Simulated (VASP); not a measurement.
# CdAg (Pm-3m) in VASP: single point with r2SCAN

Aim: the single point of CdAg with r2SCAN.

All numbers are computed with VASP 6.6.1; they aren't measurements. Logs are shortened: lines on timing, memory, paths and dates and some standing lists are left out, and cuts for length are marked.

## (1) The cell of the first run

The structure is cubic, space group Pm-3m (No. 221). Conventional cell: a = 3.345 Å, b = 3.345 Å, c = 3.345 Å, α = 90.00°, β = 90.00°, γ = 90.00°. Within 3.8 Å of Cd (site symmetry m-3m) lie 8 Ag at 2.90 Å and 6 Cd at 3.34 Å. Within 3.8 Å of Ag (site symmetry m-3m) lie 8 Cd at 2.90 Å and 6 Ag at 3.34 Å.

## (2) Single point, r2SCAN

File POSCAR:

```
CdAg
1.0
    3.3449395475      0.0000000000      0.0000000000
    0.0000000000      3.3449395475      0.0000000000
    0.0000000000      0.0000000000      3.3449395475
Cd Ag
1 1
Direct
    0.5000000000      0.5000000000      0.5000000000
    0.0000000000      0.0000000000      0.0000000000
```

File INCAR.step1:

```
SYSTEM = CdAg
PREC = Accurate
ENCUT = 520
ISMEAR = 0
SIGMA = 0.1
LREAL = .FALSE.
LASPH = .TRUE.
NELM = 80
NBANDS = 18
GGA = PE
ALGO = Normal
EDIFF = 1E-4
LWAVE = .TRUE.
LCHARG = .FALSE.
```

File INCAR.step2:

```
SYSTEM = CdAg
PREC = Accurate
ENCUT = 520
EDIFF = 1E-7
ISMEAR = 0
SIGMA = 0.1
LREAL = .FALSE.
LASPH = .TRUE.
NELM = 80
ALGO = Normal
ISIF = 2
LWAVE = .FALSE.
LCHARG = .FALSE.
METAGGA = R2SCAN
LMIXTAU = .TRUE.
NBANDS = 18
ISTART = 1
```

File KPOINTS:

```
Automatic mesh
0
G
  16 16 16
  0 0 0
```

Potentials or basis: VASP PAW PBE potentials, release 64 (Cd, Ag).

On the command line:

```bash
$ cat potpaw_PBE.64/Cd/POTCAR potpaw_PBE.64/Ag/POTCAR > POTCAR
$ cp INCAR.step1 INCAR
$ mpirun -np 1 vasp_std > vasp.out
$ cp INCAR.step2 INCAR
$ mpirun -np 1 vasp_std > vasp.out
```

OUTCAR:

```text
SYSTEM = CdAg
   PREC = Accurate
   ENCUT = 520
   EDIFF = 1E-7
   ISMEAR = 0
   LREAL = .FALSE.
   LASPH = .TRUE.
   NELM = 80
   ISIF = 2
   METAGGA = R2SCAN
   ISTART = 1

 ion  position               nearest neighbor table
   1  0.500  0.500  0.500-   2 2.90   2 2.90   2 2.90   2 2.90   2 2.90   2 2.90   2 2.90   2 2.90

   2  0.000  0.000  0.000-   1 2.90   1 2.90   1 2.90   1 2.90   1 2.90   1 2.90   1 2.90   1 2.90

  LATTYP: Found a simple cubic cell.
 ALAT       =     3.3449395475

  Lattice vectors:

 A1 = (   3.3449395475,   0.0000000000,   0.0000000000)
 A2 = (   0.0000000000,   3.3449395475,   0.0000000000)
 A3 = (   0.0000000000,   0.0000000000,   3.3449395475)

Analysis of symmetry for initial positions (statically):
=====================================================================
 Subroutine PRICEL returns:
 Original cell was already a primitive cell.

 Routine SETGRP: Setting up the symmetry group for a
 simple cubic supercell.

 Subroutine GETGRP returns: Found 48 space group operations
 (whereof 48 operations were pure point group operations)
 out of a pool of 48 trial point group operations.

The static configuration has the point symmetry O_h .

Analysis of symmetry for dynamics (positions and initial velocities):
=====================================================================
 Subroutine PRICEL returns:
 Original cell was already a primitive cell.

 Routine SETGRP: Setting up the symmetry group for a
 simple cubic supercell.

 Subroutine GETGRP returns: Found 48 space group operations
 (whereof 48 operations were pure point group operations)
 out of a pool of 48 trial point group operations.

The dynamic configuration has the point symmetry O_h .

 Subroutine INISYM returns: Found 48 space group operations
 (whereof 48 operations are pure point group operations),
 and found     1 'primitive' translations

----------------------------------------------------------------------------------------

                                     Primitive cell

  volume of cell :      37.4253

  direct lattice vectors                    reciprocal lattice vectors
     3.344939548  0.000000000  0.000000000     0.298959065  0.000000000  0.000000000
     0.000000000  3.344939548  0.000000000     0.000000000  0.298959065  0.000000000
     0.000000000  0.000000000  3.344939548     0.000000000  0.000000000  0.298959065

  length of vectors
     3.344939548  3.344939548  3.344939548     0.298959065  0.298959065  0.298959065

  position of ions in fractional coordinates (direct lattice)
     0.500000000  0.500000000  0.500000000
     0.000000000  0.000000000  0.000000000

  ion indices of the primitive-cell ions
   primitive index   ion index
                 1           1
                 2           2

----------------------------------------------------------------------------------------

 KPOINTS: Automatic mesh

Automatic generation of k-mesh.
 Grid dimensions read from file:
 generate k-points for:   16   16   16

 Generating k-lattice:

  Cartesian coordinates                     Fractional coordinates (reciprocal lattice)
     0.018684942  0.000000000  0.000000000     0.062500000  0.000000000  0.000000000
     0.000000000  0.018684942  0.000000000     0.000000000  0.062500000  0.000000000
     0.000000000  0.000000000  0.018684942     0.000000000  0.000000000  0.062500000

  Length of vectors
     0.018684942  0.018684942  0.018684942

  Shift w.r.t. Gamma in fractional coordinates (k-lattice)
     0.000000000  0.000000000  0.000000000

 Subroutine IBZKPT returns following result:
 ===========================================

 Found    165 irreducible k-points:

 Following reciprocal coordinates:
            Coordinates               Weight
  0.000000  0.000000  0.000000      1.000000
  0.062500  0.000000  0.000000      6.000000
  0.125000  0.000000  0.000000      6.000000
  0.187500  0.000000  0.000000      6.000000
  0.250000  0.000000  0.000000      6.000000
  0.312500  0.000000  0.000000      6.000000
[... 16 lines left out ...]
  0.437500  0.125000  0.000000     24.000000
  0.500000  0.125000  0.000000     12.000000
 [... further k-points ...]
   k-points           NKPTS =    165   k-points in BZ     NKDIM =    165   number of bands    NBANDS=     18
   number of dos      NEDOS =    301   number of ions     NIONS =      2
   total plane-waves  NPLWV =  21952
   dimension x,y,z NGX =    28 NGY =   28 NGZ =   28
   dimension x,y,z NGXF=    56 NGYF=   56 NGZF=   56
   ions per type =               1   1
   NGX,Y,Z   is equivalent  to a cutoff of  13.92, 13.92, 13.92 a.u.
   NGXF,Y,Z  is equivalent  to a cutoff of  27.83, 27.83, 27.83 a.u.
 SYSTEM =  CdAg
   PREC   = accura    normal or accurate (medium, high low for compatibility)
   ISTART =      1    job   : 0-new  1-cont  2-samecut
   ICHARG =      0    charge: 1-file 2-atom 10-const
   ISPIN  =      1    spin polarized calculation?
   LNONCOLLINEAR =      F non collinear calculations
   LSORBIT =      F    spin-orbit coupling
   LASPH  =      T    aspherical Exc in radial PAW
   ENCUT  =  520.0 eV  38.22 Ry    6.18 a.u.   6.22  6.22  6.22*2*pi/ulx,y,z
   NELM   =     80;   NELMIN=  2; NELMDL=  0     # of ELM steps
   EDIFF  = 0.1E-06   stopping-criterion for ELM
   LREAL  =      F    real-space projection
   EDIFFG = 0.1E-05   stopping-criterion for IOM
   NSW    =      0    number of steps for IOM
   IBRION =     -1    ionic relax: 0-MD 1-quasi-New 2-CG
   NFREE  =      0    steps in history (QN), initial steepest desc. (CG)
   ISIF   =      2    stress and relaxation
   ISYM   =      2    0-nonsym 1-usesym 2-fastsym
   POTIM  = 0.5000    time-step for ionic-motion
   TEBEG  =    0.0;   TEEND  =   0.0 temperature during run
   PSTRESS=    0.0 pullay stress
   NELECT =      23.0000    total number of electrons
   NUPDOWN=      -1.0000    fix difference up-down
   EMIN   =  10.00;   EMAX   =-10.00  energy-range for DOS
   EFERMI =   0.00;   METHOD = LEGACY
   ISMEAR =     0;   SIGMA  =   0.10  broadening in eV -4-tet -1-fermi 0-gaus
   EFERMI_NEDOS =   21; number of points for ismear=-14 and -15
   IALGO  =     38    algorithm
   IMIX   =      4    mixing-type and parameters
     AMIX     =   0.40;   BMIX     =  1.00
     AMIX_MAG =   1.60;   BMIX_MAG =  1.00
  volume/ion in A,a.u.               =      18.71       126.28
  Fermi-wavevector in a.u.,A,eV,Ry     =   1.391861  2.630236 26.358251  1.937277
  Thomas-Fermi vector in A             =   2.515659
   LORBIT       =      0    0 simple, 1 ext, 2 COOP (PROOUT), +10 PAW based schemes
   METAGGA = R2SCAN    functional components
   LHFCALC =     F    Hartree Fock is set to
   AEXX    =    0.0000 exact exchange contribution
   IVDW    =     0    specifies the selected vdW correction
   LEPSILON=     F    determine dielectric tensor
   LRPA    =     F    only Hartree local field effects (RPA)
 non-spin polarized calculation
 Gauss-broadening in eV      SIGMA  =   0.10
  energy-cutoff  :      520.00
  volume of cell :       37.43
 maximum number of plane-waves:      1024
 NGX is ok and might be reduce to    28
   NGX = 13   NGY = 13   NGZ = 13

 number of electron      22.9999992 magnetization

 Free energy of the ion-electron system (eV)
  ---------------------------------------------------
  ext. energy  EPLUGINS =         0.00000000
  ---------------------------------------------------
  free energy    TOTEN  =       -41.57446160 eV

  energy without entropy =      -41.57103943  energy(sigma->0) =      -41.57275052

 E-fermi :   5.6743     XC(G=0): -12.5886

 val. band max:        5.6682734336   @ k =   0.4375   0.4375   0.3125
 cond. band min:       5.6751060417   @ k =   0.3750   0.3750   0.1250
 fundamental gap:      0.0068326081
 Fermi energy:         5.6742537583

 k-point     1 :       0.0000    0.0000    0.0000
  band No.  band energies     occupation
      1      -4.2001      2.00000
      2      -4.2001      2.00000
      3      -3.4949      2.00000
      4      -3.4949      2.00000
      5      -3.4949      2.00000
      6      -3.3149      2.00000
[... 10 lines left out ...]
     17      16.6409      0.00000
     18      23.2906      0.00000

 k-point     2 :       0.0625    0.0000    0.0000
  band No.  band energies     occupation
      1      -4.1921      2.00000
      2      -4.1793      2.00000
      3      -3.5000      2.00000
      4      -3.5000      2.00000
      5      -3.4905      2.00000
      6      -3.2526      2.00000
[... 10 lines left out ...]
     17      17.0710      0.00000
     18      22.9953      0.00000

 k-point     3 :       0.1250    0.0000    0.0000
  band No.  band energies     occupation
      1      -4.1693      2.00000
      2      -4.1215      2.00000
      3      -3.5144      2.00000
      4      -3.5144      2.00000
      5      -3.4781      2.00000
      6      -3.0651      2.00000
[... 10 lines left out ...]
     17      18.4000      0.00000
     18      22.3157      0.00000

 k-point     4 :       0.1875    0.0000    0.0000
  band No.  band energies     occupation
      1      -4.1346      2.00000
      2      -4.0376      2.00000
      3      -3.5358      2.00000
      4      -3.5358      2.00000
      5      -3.4592      2.00000
      6      -2.7534      2.00000
[... 375 lines left out ...]
      4      -3.6330      2.00000
      5      -3.4481      2.00000
      6      -0.9985      2.00000
[... 10 lines left out ...]
     17      19.1985      0.00000
     18      19.2242      0.00000

 k-point    23 :       0.4375    0.1250    0.0000
  band No.  band energies     occupation
      1      -3.9549      2.00000
      2      -3.7312      2.00000
      3      -3.6547      2.00000
      4      -3.6468      2.00000
      5      -3.4459      2.00000
      6      -0.5200      2.00000
[... 10 lines left out ...]
     17      17.9774      0.00000
     18      18.7439      0.00000

 k-point    24 :       0.5000    0.1250    0.0000
  band No.  band energies     occupation
      1      -3.9471      2.00000
      2      -3.7375      2.00000
      3      -3.6517      2.00000
      4      -3.6369      2.00000
      5      -3.4452      2.00000
      6      -0.2824      2.00000
[... 10 lines left out ...]
     17      17.5084      0.00000
     18      18.4822      0.00000

 [... further k-points ...]

------------------------ aborting loop because EDIFF is reached ----------------------------------------

  FORCE on cell =-STRESS in cart. coord.  units (eV):
  Direction    XX          YY          ZZ          XY          YZ          ZX
  --------------------------------------------------------------------------------------
  -------------------------------------------------------------------------------------
  Total        0.1005667      0.1005667      0.1005667      0.0000000      0.0000000     -0.0000000
  in kB        4.3052657      4.3052657      4.3052657      0.0000000      0.0000000     -0.0000000
  external PRESSURE =       4.3052657 kB  Pullay stress =       0.0000000 kB

 VOLUME and BASIS-vectors are now :
 -----------------------------------------------------------------------------
  energy-cutoff  :      520.00
  volume of cell :       37.43
      direct lattice vectors                 reciprocal lattice vectors
     3.344939548  0.000000000  0.000000000     0.298959065  0.000000000  0.000000000
     0.000000000  3.344939548  0.000000000     0.000000000  0.298959065  0.000000000
     0.000000000  0.000000000  3.344939548     0.000000000  0.000000000  0.298959065

 POSITION                                       TOTAL-FORCE (eV/Angst)
 -----------------------------------------------------------------------------------
      1.67247      1.67247      1.67247         0.000000      0.000000      0.000000
      0.00000      0.00000      0.00000         0.000000      0.000000      0.000000
 -----------------------------------------------------------------------------------
    total drift:                                0.000000      0.000000      0.000000

  FREE ENERGIE OF THE ION-ELECTRON SYSTEM (eV)
  ---------------------------------------------------
  free  energy   TOTEN  =       -41.5744616050 eV

  energy  without entropy=      -41.5710394319  energy(sigma->0) =      -41.57275052
```

Run time: 7.2 min. Hardware: 1 thread of AMD EPYC 7R43 (Zen 3), shared host; peak memory 0.22 GiB.

Results:

```
Free energy            : -41.5745 eV
Pressure               : 0.4 GPa
Band gap on the k mesh : zero (an odd number of electrons rules out a gap without spin polarisation)
```

Levels at points of the mesh, in eV from the Fermi level:
```
           k point  band 8  band 9  band 10  band 11  band 12  band 13  band 14  band 15  band 16  band 17
(0.00, 0.00, 0.00)   -5.49   -4.59    -4.59    -4.59     5.33     5.33     5.33    10.01    10.97    10.97
(0.50, 0.00, 0.00)   -5.23   -5.23    -4.80    -4.75    -3.01    10.73    10.73    11.09    11.09    11.66
(0.50, 0.50, 0.00)   -4.70   -4.70    -4.34    -1.43    -1.43     1.45     1.93    11.83    12.36    12.36
(0.50, 0.50, 0.50)   -6.03   -4.32    -4.32     2.66     4.28     4.28     4.28     4.40     4.40     4.40
```

Caveat: the PAW data sets were made with another functional, which shifts forces and pressure a little.
